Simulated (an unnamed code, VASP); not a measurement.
# SnSb in two plane-wave programs, part 2 of 2

One calculation is typed for both programs; each brings its own data sets. How far apart do they land? The cell is taken from a series of runs on this material, whose earlier steps may have relaxed, scaled, displaced or heated it; both programs get it as it stands.

VASP 6.6.1 and the unnamed code.

So far: The structure; the unnamed code: zone-centre phonons, PBEsol.

## Step 3: VASP: zone-centre phonons, PBEsol

Level of this step: PBEsol; plane waves and PAW (Sn_d, Sb) (VASP).

The same cell, functional, mesh and smearing now go to VASP, with its own data sets.

Lines of VASP's logs that name or quote its potential files are left out.

File INCAR:

```
SYSTEM = SnSb
PREC = Accurate
ENCUT = 500
EDIFF = 1E-08
NELM = 120
ISMEAR = 1
SIGMA = 0.2
LREAL = .FALSE.
ALGO = Normal
GGA = PS
NBANDS = 15
LORBIT = 11
LWAVE = .FALSE.
LCHARG = .FALSE.
ISIF = 2
IBRION = 8
LASPH = .TRUE.
GGA_COMPAT = .FALSE.
KPAR = 2
```

File POSCAR:

```
SnSb
1.0
   -2.9705667231      2.9705667231      1.5696248911
    2.9705667231     -2.9705667231      1.5696248911
    2.9705667231      2.9705667231     -1.5696248911
Sn Sb
1 1
Direct
    0.0000000000      0.0000000000      0.0000000000
    0.7500000000      0.2500000000      0.5000000000
```

File KPOINTS:

```
Automatic mesh
0
Gamma
16 16 16
0 0 0
```

The projector-augmented-wave data sets are Sn_d and Sb (PBE family, release 64).

The run is started by

```console
$ mpirun -np 2 vasp_std
```

Numbers of over 12 decimals in the logs are rounded to 6 here.

Output:

```text
[banner, memory and clock lines left out]
running    2 mpi-ranks, on    1 nodes
 distrk:  each k-point on    1 cores,    2 groups
 distr:  one band on    1 cores,    1 groups

 POSCAR found type information on POSCAR SnSb
 POSCAR found :  2 types and       2 ions
|                                                                             |
|               ----> ADVICE to this user running VASP <----                  |
|                                                                             |
|     You enforced a specific xc type in the INCAR file but a different       |
|     [... a line on the potential file left out ...]
|     I HOPE YOU KNOW WHAT YOU ARE DOING!                                     |
|                                                                             |

 LDA part: xc-table for (Slater+PW92), standard interpolation
 POSCAR, INCAR and KPOINTS ok, starting setup
 FFT: planning ... GRIDC
 FFT: planning ... GRID_SOFT
 FFT: planning ... GRID
 WAVECAR not read
 entering main loop
       N       E                     dE             d eps       ncg     rms          rms(c)
DAV:   1     0.111158554664E+03    0.11116E+03   -0.85976E+03 10527   0.140E+03
DAV:   2    -0.198329096872E+00   -0.11136E+03   -0.10913E+03 11681   0.348E+02
DAV:   3    -0.859647830039E+01   -0.83981E+01   -0.83181E+01 12899   0.861E+01
DAV:   4    -0.880459537075E+01   -0.20812E+00   -0.20803E+00 12783   0.149E+01
DAV:   5    -0.881320193947E+01   -0.86066E-02   -0.86064E-02 15490   0.278E+00    0.252E+00
DAV:   6    -0.879567952426E+01    0.17522E-01   -0.25037E-02 13823   0.233E+00    0.144E+00
DAV:   7    -0.878999391055E+01    0.56856E-02   -0.13448E-02 13970   0.158E+00    0.184E-01
DAV:   8    -0.878971706510E+01    0.27685E-03   -0.11600E-03 13529   0.454E-01    0.464E-02
DAV:   9    -0.878971170683E+01    0.53583E-05   -0.11944E-04 13865   0.121E-01    0.164E-02
DAV:  10    -0.878971117009E+01    0.53674E-06   -0.39841E-06 13580   0.152E-02    0.400E-03
DAV:  11    -0.878971105364E+01    0.11645E-06   -0.44281E-07 12981   0.526E-03    0.753E-04
DAV:  12    -0.878971092433E+01    0.12931E-06   -0.60549E-08 13809   0.344E-03    0.338E-04
DAV:  13    -0.878971092152E+01    0.28181E-08   -0.40795E-09  8287   0.871E-04
   1 F= -.87897109E+01 E0= -.87896560E+01  d E =-.164763E-03
 Linear response reoptimize wavefunctions to high precision
DAV:   1    -0.878971092306E+01   -0.15480E-08   -0.56348E-10  9365   0.228E-04
DAV:   2    -0.878971092308E+01   -0.15461E-10   -0.95181E-11  7482   0.108E-04
 Linear response DOF=           4
 Linear response progress:
  Degree of freedom:   1/  4
       N       E                     dE             d eps       ncg     rms          rms(c)
RMM:   1    -0.217845555136E+00   -0.21785E+00    0.44364E-01 39503   0.115E+01
RMM:   2    -0.224162575968E+00   -0.63170E-02   -0.13886E-02 59257   0.101E+00    0.494E-02
RMM:   3    -0.224191471598E+00   -0.28896E-04   -0.10298E-03 63712   0.280E-01    0.230E-02
RMM:   4    -0.224065709502E+00    0.12576E-03   -0.97106E-05 66107   0.844E-02    0.944E-03
RMM:   5    -0.224036762616E+00    0.28947E-04   -0.11856E-05 65360   0.269E-02    0.356E-03
RMM:   6    -0.224030515646E+00    0.62470E-05   -0.14557E-06 66859   0.918E-03    0.125E-03
RMM:   7    -0.224029288950E+00    0.12267E-05   -0.18699E-06 65402   0.348E-03    0.233E-04
RMM:   8    -0.224026031731E+00    0.32572E-05   -0.25770E-07 67125   0.146E-03    0.119E-04
RMM:   9    -0.224024768501E+00    0.12632E-05    0.32183E-07 68032   0.651E-04    0.432E-05
RMM:  10    -0.224024562560E+00    0.20594E-06    0.38430E-07 71096   0.307E-04    0.115E-05
RMM:  11    -0.224024450308E+00    0.11225E-06    0.27960E-07 69166   0.168E-04    0.581E-06
RMM:  12    -0.224024285911E+00    0.16440E-06    0.21299E-07 68259   0.104E-04    0.310E-06
RMM:  13    -0.224024356473E+00   -0.70563E-07    0.12659E-07 66615   0.639E-05    0.417E-06
RMM:  14    -0.224024342600E+00    0.13873E-07    0.89190E-08 67904   0.418E-05    0.443E-06
RMM:  15    -0.224024357920E+00   -0.15320E-07    0.50280E-08 59647   0.308E-05    0.599E-06
RMM:  16    -0.224024285227E+00    0.72693E-07    0.32415E-08 65312   0.274E-05    0.200E-06
RMM:  17    -0.224024256356E+00    0.28871E-07    0.16939E-08 67963   0.227E-05    0.696E-07
RMM:  18    -0.224024249908E+00    0.64482E-08    0.88062E-09 53666   0.193E-05    0.505E-07
 first order change of Fermi-energy  -0.57265E-05
 force on displaced ion       1 direction 1 :  -2.448  -0.000   0.000
 Linear response progress:
  Degree of freedom:   2/  4
       N       E                     dE             d eps       ncg     rms          rms(c)
RMM:   1    -0.205268787411E+00   -0.20527E+00    0.44949E-01 22248   0.117E+01
RMM:   2    -0.209946498812E+00   -0.46777E-02   -0.14224E-02 33483   0.986E-01    0.366E-02
RMM:   3    -0.209903948322E+00    0.42550E-04   -0.10900E-03 35683   0.266E-01    0.164E-02
RMM:   4    -0.209738523628E+00    0.16542E-03   -0.74229E-05 36109   0.724E-02    0.808E-03
RMM:   5    -0.209686257265E+00    0.52266E-04   -0.67460E-06 36079   0.219E-02    0.326E-03
RMM:   6    -0.209674585655E+00    0.11672E-04   -0.59604E-07 36019   0.721E-03    0.533E-04
RMM:   7    -0.209680125545E+00   -0.55399E-05   -0.10127E-07 35583   0.244E-03    0.128E-04
RMM:   8    -0.209679327559E+00    0.79799E-06    0.71479E-08 36939   0.978E-04    0.123E-04
RMM:   9    -0.209678755760E+00    0.57180E-06    0.11415E-07 37437   0.445E-04    0.907E-06
RMM:  10    -0.209678680847E+00    0.74913E-07    0.83440E-08 40045   0.205E-04    0.137E-05
RMM:  11    -0.209678656404E+00    0.24443E-07    0.55986E-08 39028   0.106E-04    0.379E-06
RMM:  12    -0.209678650464E+00    0.59403E-08    0.47882E-08 39134   0.623E-05    0.160E-06
 first order change of Fermi-energy   0.54295E-05
 force on displaced ion       1 direction 3 :   0.000  -0.000  -0.522
 Linear response progress:
  Degree of freedom:   3/  4
       N       E                     dE             d eps       ncg     rms          rms(c)
RMM:   1    -0.302321357739E-01   -0.30232E-01    0.30035E-02 61117   0.108E+00
RMM:   2    -0.285604097920E-01    0.16717E-02   -0.21137E-03 56935   0.249E-01    0.394E-02
RMM:   3    -0.285942066784E-01   -0.33797E-04   -0.89327E-05 63853   0.628E-02    0.228E-02
RMM:   4    -0.286574868412E-01   -0.63280E-04   -0.66979E-06 63590   0.235E-02    0.332E-03
RMM:   5    -0.286727763464E-01   -0.15290E-04   -0.29344E-07 64872   0.542E-03    0.144E-03
RMM:   6    -0.286750352380E-01   -0.22589E-05   -0.26297E-08 63300   0.126E-03    0.269E-04
RMM:   7    -0.286742888689E-01    0.74637E-06   -0.45747E-10 65362   0.347E-04    0.111E-04
RMM:   8    -0.286742426682E-01    0.46201E-07    0.51010E-09 65212   0.934E-05    0.296E-05
RMM:   9    -0.286741996300E-01    0.43038E-07    0.17364E-08 67948   0.334E-05    0.288E-06
RMM:  10    -0.286742104017E-01   -0.10772E-07   -0.14680E-09 68151   0.129E-05    0.969E-07
RMM:  11    -0.286742076977E-01    0.27040E-08    0.22912E-09 60143   0.696E-06    0.335E-07
 first order change of Fermi-energy   0.30964E-04
 force on displaced ion       2 direction 1 :  -2.461   0.000   0.000
 Linear response progress:
  Degree of freedom:   4/  4
       N       E                     dE             d eps       ncg     rms          rms(c)
RMM:   1    -0.168835114171E-01   -0.16884E-01   -0.79323E-03 32812   0.767E-01
RMM:   2    -0.162812297770E-01    0.60228E-03   -0.10434E-03 32585   0.193E-01    0.272E-02
RMM:   3    -0.162394628884E-01    0.41767E-04   -0.39560E-05 35318   0.446E-02    0.163E-02
RMM:   4    -0.161813799700E-01    0.58083E-04   -0.39134E-06 34689   0.161E-02    0.114E-03
RMM:   6    -0.161798107334E-01    0.18952E-06   -0.18481E-08 35844   0.934E-04    0.889E-05
RMM:   7    -0.161796275092E-01    0.18322E-06    0.58026E-10 36482   0.182E-04    0.471E-05
RMM:   8    -0.161795677800E-01    0.59729E-07    0.28201E-09 36656   0.554E-05    0.570E-06
RMM:   9    -0.161795719235E-01   -0.41435E-08    0.31902E-09 38592   0.167E-05    0.231E-06
 first order change of Fermi-energy  -0.22863E-03
 force on displaced ion       2 direction 3 :   0.000  -0.000  -0.511
 Linear response finished
```

Parts of OUTCAR (step 3):

```text
ion  position               nearest neighbor table
   1  0.000  0.000  0.000-   2 3.07   2 3.07   2 3.07   2 3.07
   2  0.750  0.250  0.500-   1 3.07   1 3.07   1 3.07   1 3.07

  LATTYP: Found a body centered tetragonal cell.
 ALAT       =     5.9411334462
 C/A-ratio  =     0.5283924037

 Subroutine GETGRP returns: Found  8 space group operations
 (whereof  8 operations were pure point group operations)

The static configuration has the point symmetry D_2d.

 Found    349 irreducible k-points:

   k-points           NKPTS =    349   k-points in BZ     NKDIM =    349   number of bands    NBANDS=     15

   dimension x,y,z NGX =    36 NGY =   36 NGZ =   36
   dimension x,y,z NGXF=    72 NGYF=   72 NGZF=   72

   ENCUT  =  500.0 eV  36.75 Ry    6.06 a.u.   8.18  8.18  8.18*2*pi/ulx,y,z

   NELECT =      19.0000    total number of electrons

 k-points in reciprocal lattice and weights: Automatic mesh
   0.00000000  0.00000000  0.00000000       0.000
   0.06250000  0.00000000 -0.00000000       0.002
   0.12500000  0.00000000 -0.00000000       0.002
   0.18750000  0.00000000 -0.00000000       0.002
   0.25000000  0.00000000 -0.00000000       0.002
   0.31250000  0.00000000  0.00000000       0.002
   0.37500000  0.00000000 -0.00000000       0.002
   0.43750000  0.00000000 -0.00000000       0.002
   0.50000000  0.00000000 -0.00000000       0.001
[...]
-0.43750000 -0.43750000  0.43750000       0.000
   0.50000000  0.50000000  0.50000000       0.000

 average (electrostatic) potential at core
       1 -99.0520       2 -84.7593

  Total        0.0046506      0.0046506      0.0076456      0.0000000      0.0000000      0.0000000
  in kB        0.1344895      0.1344895      0.2210989      0.0000000      0.0000000      0.0000000
  external PRESSURE =       0.1633593 kB  Pullay stress =       0.0000000 kB

  energy-cutoff  :      500.00
  volume of cell :       55.40
      direct lattice vectors                 reciprocal lattice vectors
    -2.970566723  2.970566723  1.569624891     0.000000000  0.168318051  0.318547446
     2.970566723 -2.970566723  1.569624891     0.168318051  0.000000000  0.318547446
     2.970566723  2.970566723 -1.569624891     0.168318051  0.168318051  0.000000000

 POSITION                                       TOTAL-FORCE (eV/Angst)
 -----------------------------------------------------------------------------------
      0.00000      0.00000      0.00000         0.000000      0.000000     -0.000000
     -0.00000      2.97057      0.78481        -0.000000     -0.000000      0.000000
 -----------------------------------------------------------------------------------
    total drift:                               -0.000000      0.000000     -0.000000

 Eigenvectors and eigenvalues of the dynamical matrix
 ----------------------------------------------------

   1 f  =    3.159244 THz    19.850115 2PiTHz  105.381036 cm-1    13.065577 meV
             X         Y         Z           dx          dy          dz
      0.000000  0.000000  0.000000     0.000000   -0.710592    0.000000
     -0.000000  2.970567  0.784812     0.000000    0.703604    0.000000

   2 f  =    3.159244 THz    19.850115 2PiTHz  105.381036 cm-1    13.065577 meV
             X         Y         Z           dx          dy          dz
      0.000000  0.000000  0.000000    -0.710592   -0.000000    0.000000
     -0.000000  2.970567  0.784812     0.703604    0.000000    0.000000

   3 f  =    1.449240 THz     9.105841 2PiTHz   48.341432 cm-1     5.993571 meV
             X         Y         Z           dx          dy          dz
      0.000000  0.000000  0.000000     0.000000    0.000000    0.714994
     -0.000000  2.970567  0.784812     0.000000    0.000000   -0.699131

   4 f/i=    0.004359 THz     0.027386 2PiTHz    0.145389 cm-1     0.018026 meV
             X         Y         Z           dx          dy          dz
      0.000000  0.000000  0.000000     0.702677    0.036103    0.000000
     -0.000000  2.970567  0.784812     0.709656    0.036462    0.000000

   5 f/i=    0.004359 THz     0.027386 2PiTHz    0.145389 cm-1     0.018026 meV
             X         Y         Z           dx          dy          dz
      0.000000  0.000000  0.000000    -0.036103    0.702677    0.000000
     -0.000000  2.970567  0.784812    -0.036462    0.709656    0.000000

   6 f/i=    0.007095 THz     0.044582 2PiTHz    0.236679 cm-1     0.029344 meV
             X         Y         Z           dx          dy          dz
      0.000000  0.000000  0.000000     0.000000    0.000000   -0.699131
     -0.000000  2.970567  0.784812     0.000000    0.000000   -0.714994

 ELASTIC MODULI CONTR FROM IONIC RELAXATION (kBar)
 Direction    XX          YY          ZZ          XY          YZ          ZX
 --------------------------------------------------------------------------------
 XX        -339.9049    339.9049      0.0000      0.0000      0.0000      0.0000
 YY         339.9049   -339.9049      0.0000      0.0000      0.0000      0.0000
 ZZ           0.0000      0.0000      0.0000      0.0000      0.0000      0.0000
 XY           0.0000      0.0000      0.0000      0.0000      0.0000      0.0000
 YZ           0.0000      0.0000      0.0000      0.0000     -1.4989      0.0000
 ZX           0.0000      0.0000      0.0000      0.0000      0.0000     -0.6838
 --------------------------------------------------------------------------------
```

## Step 4: Side by side

Known differences besides the potentials themselves: the data sets hold 29 valence electrons in the unnamed code (on its PAW soft_1 files) and 19 in VASP; the cutoff is 420 eV in the unnamed code and 500 eV in VASP; the unnamed code makes its cores anew for this functional, VASP keeps those of its PBE data sets. Total energies have different zeros and are not compared.

The two programs side by side:

| quantity | unnamed code | VASP | difference |
| --- | --- | --- | --- |
| optical mode 1 (cm⁻¹) | 47.9 | 48.3 | -0.4 |
| optical mode 2 to 3 (cm⁻¹) | 104.3 | 105.4 | -1.02 % |

Modes are paired by rising frequency, not by their patterns, so a pair may set unlike modes beside each other; they are those without the splitting of longitudinal modes.

## Step 5: Outcome

```json
{
  "r.m.s. difference of the optical zone-centre modes, each program's sorted by frequency (zone-centre phonons, PBEsol)": "0.90 cm⁻¹",
  "difference in optical mode 2 to 3 (zone-centre phonons, PBEsol)": "-1.0 %"
}
```

What this shows: The r.m.s. difference of the optical zone-centre modes, each program's sorted by frequency is 0.90 cm⁻¹ (zone-centre phonons, PBEsol). The data sets hold unlike numbers of valence electrons (29 in the unnamed code and 19 in VASP), so part of the differences may come from the potentials. Among the rows given in per cent, the largest difference of the zone-centre phonons, PBEsol pair is in optical mode 2 to 3, -1.0 %. Such differences can come from data sets, numerical settings and the points named under the comparisons, not from the functional's error against experiment.

[Lines on the potential files, build, host, timing and source positions are cut from VASP's logs without a mark.]

[Logs are printed without paths, hosts, clocks, repeated set-up lines and the standing remarks that a program may print on its own settings, such as how far it seeks lower states.]

[Hosts, paths, dates, database ids (printed as entryN), source tags and the programs' standing remarks are cut or masked in the printed files.]

[VASP runs that did not converge can be left out without a line of their own.]
